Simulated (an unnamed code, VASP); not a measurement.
# BAs in two plane-wave programs

One calculation is typed for both programs; each brings its own data sets. How far apart do they land? The cell is taken from a series of runs on this material, whose earlier steps may have relaxed, scaled, displaced or heated it; both programs get it as it stands.

Method: plane waves, with VASP 6.6.1 beside it; PBE, in the unnamed code.

## (1) Set-up

Symmetry: R3m, No. 160, trigonal system. The conventional cell has a = 3.299 Å, b = 3.299 Å, c = 8.387 Å, α = 90.00°, β = 90.00°, γ = 120.00°. Nearest to B lie 4 As at 2.04 to 2.08 Å. Nearest to As lie 4 B at 2.04 to 2.08 Å. Farther neighbours are not listed.

As a file:

```xyz
2
Lattice="0.0591 2.3916 2.3916 2.3916 0.0591 2.3916 2.3916 2.3916 0.0591" Properties=species:S:1:pos:R:3 pbc="T T T"
B     4.8366    4.8366    4.8366
As    3.6375    3.6375    3.6375
```

## (2) VASP: zone-centre phonons, PBE, pair 1

Second derivatives magnify differences that forces hide, and they need a tight electronic threshold.

Lines of VASP's logs that name or quote its potential files are left out.

Contents of INCAR:

```
SYSTEM = BAs
PREC = Accurate
ENCUT = 500
EDIFF = 1E-08
NELM = 120
ISMEAR = 0
SIGMA = 0.01
LREAL = .FALSE.
ALGO = Normal
GGA = PE
NBANDS = 10
LORBIT = 11
LWAVE = .FALSE.
LCHARG = .FALSE.
ISIF = 2
IBRION = 8
LEPSILON = .TRUE.
LASPH = .TRUE.
GGA_COMPAT = .FALSE.
EFERMI = MIDGAP
KPAR = 2
```

Contents of POSCAR:

```
BAs
1.0
    0.0591024514      2.3916265425      2.3916265425
    2.3916265425      0.0591024514      2.3916265425
    2.3916265425      2.3916265425      0.0591024514
B As
1 1
Direct
    0.9988161996      0.9988161996      0.9988161996
    0.7511838004      0.7511838004      0.7511838004
```

Contents of KPOINTS:

```
Automatic mesh
0
Gamma
12 12 12
0 0 0
```

Potentials, in the order of the species: B and As (PBE family, release 64).

On the command line:

```bash
> mpirun -np 2 vasp_std
```

Numbers of over 12 decimals in the logs are rounded to 6 here.

Log:

```text
[banner, memory and clock lines left out]
running    2 mpi-ranks, on    1 nodes
 distrk:  each k-point on    1 cores,    2 groups
 distr:  one band on    1 cores,    1 groups

 POSCAR found type information on POSCAR B As
 POSCAR found :  2 types and       2 ions
 LDA part: xc-table for (Slater+PW92), standard interpolation
 POSCAR, INCAR and KPOINTS ok, starting setup
 FFT: planning ... GRIDC
 FFT: planning ... GRID_SOFT
 FFT: planning ... GRID
 WAVECAR not read
 entering main loop
       N       E                     dE             d eps       ncg     rms          rms(c)
DAV:   1     0.119145293644E+02    0.11915E+02   -0.38377E+03  3788   0.692E+02
DAV:   2    -0.114485887796E+02   -0.23363E+02   -0.22268E+02  5284   0.107E+02
DAV:   3    -0.120547263169E+02   -0.60614E+00   -0.60502E+00  4508   0.169E+01
DAV:   4    -0.120563376149E+02   -0.16113E-02   -0.16112E-02  4586   0.964E-01
DAV:   5    -0.120563400147E+02   -0.23998E-05   -0.23998E-05  4414   0.373E-02    0.518E+00
DAV:   6    -0.114230853429E+02    0.63325E+00   -0.17550E+00  4092   0.593E+00    0.252E+00
DAV:   7    -0.113544214329E+02    0.68664E-01   -0.22480E-01  4594   0.249E+00    0.101E+00
DAV:   8    -0.113471147407E+02    0.73067E-02   -0.21983E-02  4160   0.902E-01    0.108E-01
DAV:   9    -0.113474379946E+02   -0.32325E-03   -0.75838E-04  4362   0.179E-01    0.615E-02
DAV:  10    -0.113475896955E+02   -0.15170E-03   -0.20920E-04  4184   0.943E-02    0.128E-02
DAV:  11    -0.113475948075E+02   -0.51120E-05   -0.55397E-06  4764   0.175E-02    0.109E-02
DAV:  12    -0.113475950533E+02   -0.24586E-06   -0.22012E-06  4160   0.967E-03    0.208E-03
DAV:  13    -0.113475950937E+02   -0.40380E-07   -0.71681E-08  4940   0.190E-03    0.903E-04
DAV:  14    -0.113475951891E+02   -0.95421E-07   -0.11278E-08  4062   0.818E-04    0.471E-05
DAV:  15    -0.113475951900E+02   -0.85146E-09   -0.22075E-10  2354   0.117E-04
   1 F= -.11347595E+02 E0= -.11347595E+02  d E =0.000000E+00
 Linear response reoptimize wavefunctions to high precision
DAV:   1    -0.113475951868E+02    0.31854E-08   -0.42801E-11  2640   0.510E-05
DAV:   2    -0.113475951868E+02   -0.28990E-11   -0.11828E-12  2208   0.960E-06
 Linear response G [H, r] |phi>, progress :
  Direction:   1
       N       E                     dE             d eps       ncg     rms
RMM:   1    -0.431130114504E+02   -0.43113E+02   -0.20673E+01  9523   0.455E+01
RMM:   2    -0.338012425815E+02    0.93118E+01   -0.27623E+00  6241   0.108E+01
RMM:   3    -0.338002648611E+02    0.97772E-03   -0.26566E-02  6560   0.872E-01
RMM:   4    -0.337999068276E+02    0.35803E-03   -0.51377E-04  6773   0.934E-02
RMM:   5    -0.337998823549E+02    0.24473E-04   -0.31331E-05  6727   0.107E-02
RMM:   6    -0.337998798123E+02    0.25426E-05   -0.17189E-06  6782   0.162E-03
RMM:   7    -0.337998795344E+02    0.27788E-06    0.11232E-06  6016   0.445E-04
RMM:   8    -0.337998794944E+02    0.40018E-07    0.13014E-06  5426   0.306E-04
RMM:   9    -0.337998794941E+02    0.32842E-09    0.96775E-07  4943   0.294E-04
RMM:  10    -0.337998794970E+02   -0.29360E-08    0.14155E-06  4385   0.294E-04
RMM:  11    -0.337998795069E+02   -0.99004E-08    0.30863E-06  3906   0.294E-04
 Linear response G [H, r] |phi>, progress :
  Direction:   2
       N       E                     dE             d eps       ncg     rms
RMM:   1    -0.454935635243E+02   -0.45494E+02   -0.72930E+01  9661   0.436E+01
RMM:   2    -0.380260747329E+02    0.74675E+01   -0.18802E+00  6208   0.941E+00
RMM:   3    -0.380342398097E+02   -0.81651E-02   -0.16879E-02  6627   0.698E-01
RMM:   4    -0.380339399175E+02    0.29989E-03   -0.55306E-04  6764   0.737E-02
RMM:   5    -0.380339050390E+02    0.34879E-04   -0.40044E-05  6852   0.848E-03
RMM:   6    -0.380339014895E+02    0.35495E-05   -0.19439E-06  6773   0.136E-03
RMM:   7    -0.380339011291E+02    0.36044E-06    0.16830E-06  6021   0.431E-04
RMM:   8    -0.380339010839E+02    0.45168E-07    0.21436E-06  5497   0.324E-04
RMM:   9    -0.380339010829E+02    0.96313E-09    0.21531E-06  5153   0.314E-04
RMM:  10    -0.380339010768E+02    0.61062E-08    0.20924E-06  4644   0.314E-04
RMM:  11    -0.380339010722E+02    0.46411E-08    0.21561E-06  4053   0.314E-04
 Linear response G [H, r] |phi>, progress :
  Direction:   3
       N       E                     dE             d eps       ncg     rms
RMM:   1    -0.289663408269E+02   -0.28966E+02    0.83921E+01  9360   0.431E+01
RMM:   2    -0.252505120735E+02    0.37158E+01   -0.23539E+00  6244   0.983E+00
RMM:   3    -0.252470016710E+02    0.35104E-02   -0.27461E-02  6588   0.852E-01
RMM:   4    -0.252466335082E+02    0.36816E-03   -0.45283E-04  6854   0.936E-02
RMM:   5    -0.252466154616E+02    0.18047E-04   -0.25096E-05  6791   0.113E-02
RMM:   6    -0.252466136726E+02    0.17890E-05   -0.21287E-06  6851   0.160E-03
RMM:   7    -0.252466134997E+02    0.17285E-06   -0.35726E-07  6146   0.377E-04
RMM:   8    -0.252466134617E+02    0.38055E-07   -0.47017E-07  5523   0.223E-04
RMM:   9    -0.252466134623E+02   -0.64864E-09   -0.10611E-06  5085   0.210E-04
RMM:  10    -0.252466134638E+02   -0.14342E-08   -0.32805E-06  4550   0.210E-04
RMM:  11    -0.252466134621E+02    0.17171E-08   -0.26114E-06  3914   0.210E-04
 Linear response to external field (no local field effect), progress :
  Direction:   1
[...]
RMM:   2    -0.655496203800E+00   -0.15196E-01   -0.64904E-03 15795   0.394E-01    0.121E+00
RMM:   3    -0.647920823304E+00    0.75754E-02   -0.54089E-03 16257   0.438E-01    0.713E-01
RMM:   4    -0.678362740471E+00   -0.30442E-01   -0.77721E-03 15914   0.550E-01    0.837E-02
RMM:   5    -0.683668714322E+00   -0.53060E-02   -0.16459E-04 16307   0.875E-02    0.122E-02
RMM:   6    -0.684050256670E+00   -0.38154E-03   -0.32657E-06 16732   0.133E-02    0.595E-03
RMM:   7    -0.684242774472E+00   -0.19252E-03   -0.11662E-06 16347   0.825E-03    0.118E-03
RMM:   8    -0.684286853395E+00   -0.44079E-04   -0.10100E-07 16881   0.234E-03    0.203E-04
RMM:   9    -0.684287574121E+00   -0.72073E-06   -0.10461E-09 17206   0.418E-04    0.531E-05
RMM:  10    -0.684287871811E+00   -0.29769E-06   -0.53757E-10 12419   0.450E-05    0.161E-05
RMM:  11    -0.684288055075E+00   -0.18326E-06    0.69270E-09 12084   0.587E-05    0.223E-06
 change of polarisation eV/A/(eV/A) component  1 :     1.269     0.252    -0.190
 dielectric tensor                  component  1 :     9.717     1.734    -1.303
 Linear response to external field, progress :
  Direction:   2
       N       E                     dE             d eps       ncg     rms          rms(c)
RMM:   1    -0.640296700804E+00   -0.64030E+00   -0.28696E+00 21755   0.294E+00
RMM:   2    -0.655496691143E+00   -0.15200E-01   -0.64522E-03 15800   0.393E-01    0.121E+00
RMM:   3    -0.647920364853E+00    0.75763E-02   -0.53995E-03 16257   0.438E-01    0.713E-01
RMM:   4    -0.678364270129E+00   -0.30444E-01   -0.77645E-03 15909   0.550E-01    0.837E-02
RMM:   5    -0.683667747243E+00   -0.53035E-02   -0.16466E-04 16306   0.874E-02    0.122E-02
RMM:   6    -0.684051783066E+00   -0.38404E-03   -0.33157E-06 16726   0.133E-02    0.596E-03
RMM:   7    -0.684243840763E+00   -0.19206E-03   -0.11526E-06 16363   0.823E-03    0.120E-03
RMM:   8    -0.684288509761E+00   -0.44669E-04   -0.93638E-08 16883   0.237E-03    0.203E-04
RMM:   9    -0.684289239372E+00   -0.72961E-06   -0.11592E-09 17173   0.419E-04    0.527E-05
RMM:  10    -0.684289536848E+00   -0.29748E-06    0.21387E-09 12410   0.454E-05    0.160E-05
RMM:  11    -0.684289717832E+00   -0.18098E-06   -0.48120E-09 12130   0.592E-05    0.223E-06
 change of polarisation eV/A/(eV/A) component  2 :     0.152     1.269    -0.089
 dielectric tensor                  component  2 :     1.045     9.717    -0.612
 Linear response to external field, progress :
  Direction:   3
       N       E                     dE             d eps       ncg     rms          rms(c)
RMM:   1    -0.640375648758E+00   -0.64038E+00   -0.28703E+00 21745   0.294E+00
RMM:   2    -0.655497118727E+00   -0.15121E-01   -0.63933E-03 15794   0.392E-01    0.121E+00
RMM:   3    -0.647920499202E+00    0.75766E-02   -0.54038E-03 16256   0.438E-01    0.713E-01
RMM:   4    -0.678363668090E+00   -0.30443E-01   -0.77690E-03 15913   0.550E-01    0.837E-02
RMM:   5    -0.683669564029E+00   -0.53059E-02   -0.16486E-04 16309   0.875E-02    0.122E-02
RMM:   6    -0.684050493702E+00   -0.38093E-03   -0.32556E-06 16737   0.133E-02    0.595E-03
RMM:   7    -0.684242798035E+00   -0.19230E-03   -0.11643E-06 16336   0.824E-03    0.118E-03
RMM:   8    -0.684287072589E+00   -0.44275E-04   -0.10756E-07 16899   0.235E-03    0.203E-04
RMM:   9    -0.684287797601E+00   -0.72501E-06   -0.43311E-09 17181   0.419E-04    0.530E-05
RMM:  10    -0.684288095617E+00   -0.29802E-06   -0.13160E-09 12408   0.456E-05    0.161E-05
RMM:  11    -0.684288278706E+00   -0.18309E-06   -0.42398E-09 12047   0.593E-05    0.223E-06
 change of polarisation eV/A/(eV/A) component  3 :     0.251    -0.189     1.269
 dielectric tensor                  component  3 :     1.726    -1.295     9.717
 Linear response DOF=           2
 Linear response progress:
  Degree of freedom:   1/  2
       N       E                     dE             d eps       ncg     rms          rms(c)
RMM:   1    -0.439865936230E-01   -0.43987E-01    0.29712E-03 22803   0.109E+00
RMM:   2    -0.412172095979E-01    0.27694E-02   -0.11357E-03 14964   0.214E-01    0.102E-01
RMM:   3    -0.412847303444E-01   -0.67521E-04   -0.18056E-04 15855   0.683E-02    0.537E-02
RMM:   4    -0.415997539542E-01   -0.31502E-03   -0.15560E-04 15444   0.652E-02    0.809E-03
RMM:   5    -0.415736072351E-01    0.26147E-04   -0.23184E-06 16427   0.906E-03    0.104E-03
RMM:   6    -0.415700578334E-01    0.35494E-05   -0.40731E-07 16291   0.126E-03    0.315E-04
RMM:   7    -0.415695461727E-01    0.51166E-06   -0.78414E-08 16660   0.249E-04    0.132E-04
RMM:   8    -0.415693969895E-01    0.14918E-06    0.10814E-09 16525   0.189E-04    0.220E-05
RMM:   9    -0.415694144384E-01   -0.17449E-07    0.13855E-08 17116   0.502E-05    0.422E-06
RMM:  10    -0.415694278514E-01   -0.13413E-07    0.43447E-09 17262   0.215E-05    0.221E-06
RMM:  11    -0.415694305990E-01   -0.27476E-08    0.13229E-09 15787   0.164E-05    0.138E-07
 first order change of Fermi-energy  -0.20044E+01
 force on displaced ion       1 direction 1 : -17.971   0.524   0.524
 Born effective charge ion    1 direction 1 :  -0.631   0.030   0.030
 Linear response progress:
  Degree of freedom:   2/  2
       N       E                     dE             d eps       ncg     rms          rms(c)
RMM:   1    -0.386354491919E-01   -0.38635E-01    0.30305E-02 23049   0.113E+00
RMM:   2    -0.364991999086E-01    0.21362E-02   -0.66404E-04 15204   0.211E-01    0.960E-02
RMM:   3    -0.364113396501E-01    0.87860E-04    0.58248E-05 16280   0.290E-02    0.571E-02
RMM:   4    -0.364553056492E-01   -0.43966E-04    0.37873E-05 15869   0.354E-02    0.373E-03
RMM:   5    -0.364605954827E-01   -0.52898E-05   -0.19128E-06 16804   0.355E-03    0.153E-03
RMM:   6    -0.364552214973E-01    0.53740E-05   -0.84743E-07 16236   0.181E-03    0.179E-04
RMM:   7    -0.364547074601E-01    0.51404E-06    0.35150E-07 17129   0.164E-04    0.767E-05
RMM:   8    -0.364538704302E-01    0.83703E-06    0.92075E-08 16617   0.157E-04    0.182E-05
RMM:   9    -0.364539303095E-01   -0.59879E-07    0.10468E-08 17496   0.348E-05    0.562E-06
RMM:  10    -0.364539440777E-01   -0.13768E-07    0.15677E-08 16924   0.193E-05    0.665E-07
RMM:  11    -0.364539443781E-01   -0.30039E-09    0.18772E-08 13994   0.137E-05    0.215E-07
 first order change of Fermi-energy   0.20048E+01
 force on displaced ion       2 direction 1 : -17.971   0.524   0.524
 Born effective charge ion    2 direction 1 :   0.626  -0.030  -0.030
 Born effective charges drift removed
 Linear response finished
```

Parts of OUTCAR (step 2):

```text
ion  position               nearest neighbor table
   1  0.999  0.999  0.999-   2 2.04   2 2.04   2 2.04   2 2.08
   2  0.751  0.751  0.751-   1 2.04   1 2.04   1 2.04   1 2.08

  LATTYP: Found a trigonal (rhomboedric) cell.
 ALAT       =     3.3827870369
 COS(alpha) =     0.5245520703

 Subroutine GETGRP returns: Found  6 space group operations
 (whereof  6 operations were pure point group operations)

The static configuration has the point symmetry C_3v.

 Found    189 irreducible k-points:

   k-points           NKPTS =    189   k-points in BZ     NKDIM =    189   number of bands    NBANDS=     10

   dimension x,y,z NGX =    28 NGY =   28 NGZ =   28
   dimension x,y,z NGXF=    56 NGYF=   56 NGZF=   56

   ENCUT  =  500.0 eV  36.75 Ry    6.06 a.u.   6.17  6.17  6.17*2*pi/ulx,y,z

   NELECT =       8.0000    total number of electrons

 k-points in reciprocal lattice and weights: Automatic mesh
   0.00000000  0.00000000  0.00000000       0.001
   0.08333333  0.00000000  0.00000000       0.003
   0.16666667  0.00000000  0.00000000       0.003
   0.25000000  0.00000000  0.00000000       0.003
   0.33333333 -0.00000000  0.00000000       0.003
   0.41666667  0.00000000  0.00000000       0.003
   0.50000000  0.00000000  0.00000000       0.002
   0.08333333  0.08333333  0.00000000       0.003
   0.16666667  0.08333333  0.00000000       0.007
[...]
-0.41666667  0.50000000  0.41666667       0.003
   0.50000000  0.50000000  0.50000000       0.001

 average (electrostatic) potential at core
       1 -26.3601       2 -48.4208

  Total        1.4547030      1.4547030      1.4547030     -0.6665253     -0.6665253     -0.6665253
  in kB       88.4659109     88.4659109     88.4659109    -40.5338874    -40.5338874    -40.5338874
  external PRESSURE =      88.4659109 kB  Pullay stress =       0.0000000 kB

  energy-cutoff  :      500.00
  volume of cell :       26.35
      direct lattice vectors                 reciprocal lattice vectors
     0.059102451  2.391626543  2.391626543    -0.216976389  0.211743727  0.211743727
     2.391626543  0.059102451  2.391626543     0.211743727 -0.216976389  0.211743727
     2.391626543  2.391626543  0.059102451     0.211743727  0.211743727 -0.216976389

 POSITION                                       TOTAL-FORCE (eV/Angst)
 -----------------------------------------------------------------------------------
      4.83662      4.83662      4.83662        -0.006056     -0.006056     -0.006056
      3.63750      3.63750      3.63750         0.006056      0.006056      0.006056
 -----------------------------------------------------------------------------------
    total drift:                                0.000029      0.000029      0.000029

 MACROSCOPIC STATIC DIELECTRIC TENSOR (including local field effects in DFT)
 ------------------------------------------------------
           9.717038     0.215649     0.215649
           0.215649     9.717038     0.215649
           0.215649     0.215649     9.717038
 ------------------------------------------------------

 PIEZOELECTRIC TENSOR (including local field effects)  for field in x, y, z        (C/m^2)
          XX          YY          ZZ          XY          YZ          ZX
  --------------------------------------------------------------------------------
  x     0.03292     0.00342     0.00342     0.02908    -0.13236     0.02908
  y     0.00342     0.03292     0.00342     0.02908     0.02908    -0.13236
  z     0.00342     0.00342     0.03292    -0.13236     0.02908     0.02908

 BORN EFFECTIVE CHARGES (including local field effects) (in |e|, cummulative output)
 ---------------------------------------------------------------------------------
 ion    1
    1    -0.62809     0.03056     0.03056
    2     0.03056    -0.62809     0.03056
    3     0.03056     0.03056    -0.62809
 ion    2
    1     0.62809    -0.03056    -0.03056
    2    -0.03056     0.62809    -0.03056
    3    -0.03056    -0.03056     0.62809

 Eigenvectors and eigenvalues of the dynamical matrix
 ----------------------------------------------------

   1 f  =   21.873023 THz   137.432254 2PiTHz  729.605496 cm-1    90.459512 meV
             X         Y         Z           dx          dy          dz
      4.836623  4.836623  4.836623     0.661021   -0.661021   -0.000000
      3.637499  3.637499  3.637499    -0.251100    0.251100   -0.000000

   2 f  =   21.873023 THz   137.432254 2PiTHz  729.605496 cm-1    90.459512 meV
             X         Y         Z           dx          dy          dz
      4.836623  4.836623  4.836623    -0.381641   -0.381641    0.763281
      3.637499  3.637499  3.637499     0.144973    0.144973   -0.289946

   3 f  =   20.922890 THz   131.462398 2PiTHz  697.912502 cm-1    86.530083 meV
             X         Y         Z           dx          dy          dz
      4.836623  4.836623  4.836623    -0.539720   -0.539720   -0.539720
      3.637499  3.637499  3.637499     0.205026    0.205026    0.205026

   4 f/i=    0.000060 THz     0.000377 2PiTHz    0.002004 cm-1     0.000248 meV
             X         Y         Z           dx          dy          dz
      4.836623  4.836623  4.836623     0.230148    0.037652   -0.267800
      3.637499  3.637499  3.637499     0.605864    0.099120   -0.704984

   5 f/i=    0.000060 THz     0.000377 2PiTHz    0.002004 cm-1     0.000248 meV
             X         Y         Z           dx          dy          dz
      4.836623  4.836623  4.836623    -0.176354    0.287490   -0.111138
      3.637499  3.637499  3.637499    -0.464251    0.756816   -0.292571

   6 f/i=    0.000189 THz     0.001188 2PiTHz    0.006306 cm-1     0.000782 meV
             X         Y         Z           dx          dy          dz
      4.836623  4.836623  4.836623     0.205025    0.205027    0.205025
      3.637499  3.637499  3.637499     0.539718    0.539723    0.539719

 MACROSCOPIC STATIC DIELECTRIC TENSOR IONIC CONTRIBUTION
 ------------------------------------------------------
           0.150894    -0.010213    -0.010213
          -0.010213     0.150894    -0.010213
          -0.010213    -0.010213     0.150894
 ------------------------------------------------------

 ELASTIC MODULI CONTR FROM IONIC RELAXATION (kBar)
 Direction    XX          YY          ZZ          XY          YZ          ZX
 --------------------------------------------------------------------------------
 XX          -7.0851     -6.1908     -6.1908     13.8137     30.8333     14.0696
 YY          -6.1908     -7.0851     -6.1908     14.0696     13.8137     30.8333
 ZZ          -6.1908     -6.1908     -7.0851     30.8333     14.0696     13.8137
 XY          13.8137     14.0696     30.8333   -271.7667     47.3315     47.3315
 YZ          30.8333     13.8137     14.0696     47.3315   -271.7667     47.3315
 ZX          14.0696     30.8333     13.8137     47.3315     47.3315   -271.7667
 --------------------------------------------------------------------------------

 PIEZOELECTRIC TENSOR IONIC CONTR  for field in x, y, z        (C/m^2)
          XX          YY          ZZ          XY          YZ          ZX
  --------------------------------------------------------------------------------
  x    -0.02334    -0.01204    -0.01204    -0.02505     0.18990    -0.02182
  y    -0.01204    -0.02334    -0.01204    -0.02182    -0.02505     0.18990
  z    -0.01204    -0.01204    -0.02334     0.18990    -0.02182    -0.02505
```

[end of part 1 of 2]

[Lines on the potential files, build, host, timing and source positions are cut from VASP's logs without a mark.]

[Logs are printed without paths, hosts, clocks, repeated set-up lines and the standing remarks that a program may print on its own settings, such as how far it seeks lower states.]

[Hosts, paths, dates, database ids (printed as entryN), source tags and the programs' standing remarks are cut or masked in the printed files.]

[VASP runs that did not converge can be left out without a line of their own.]
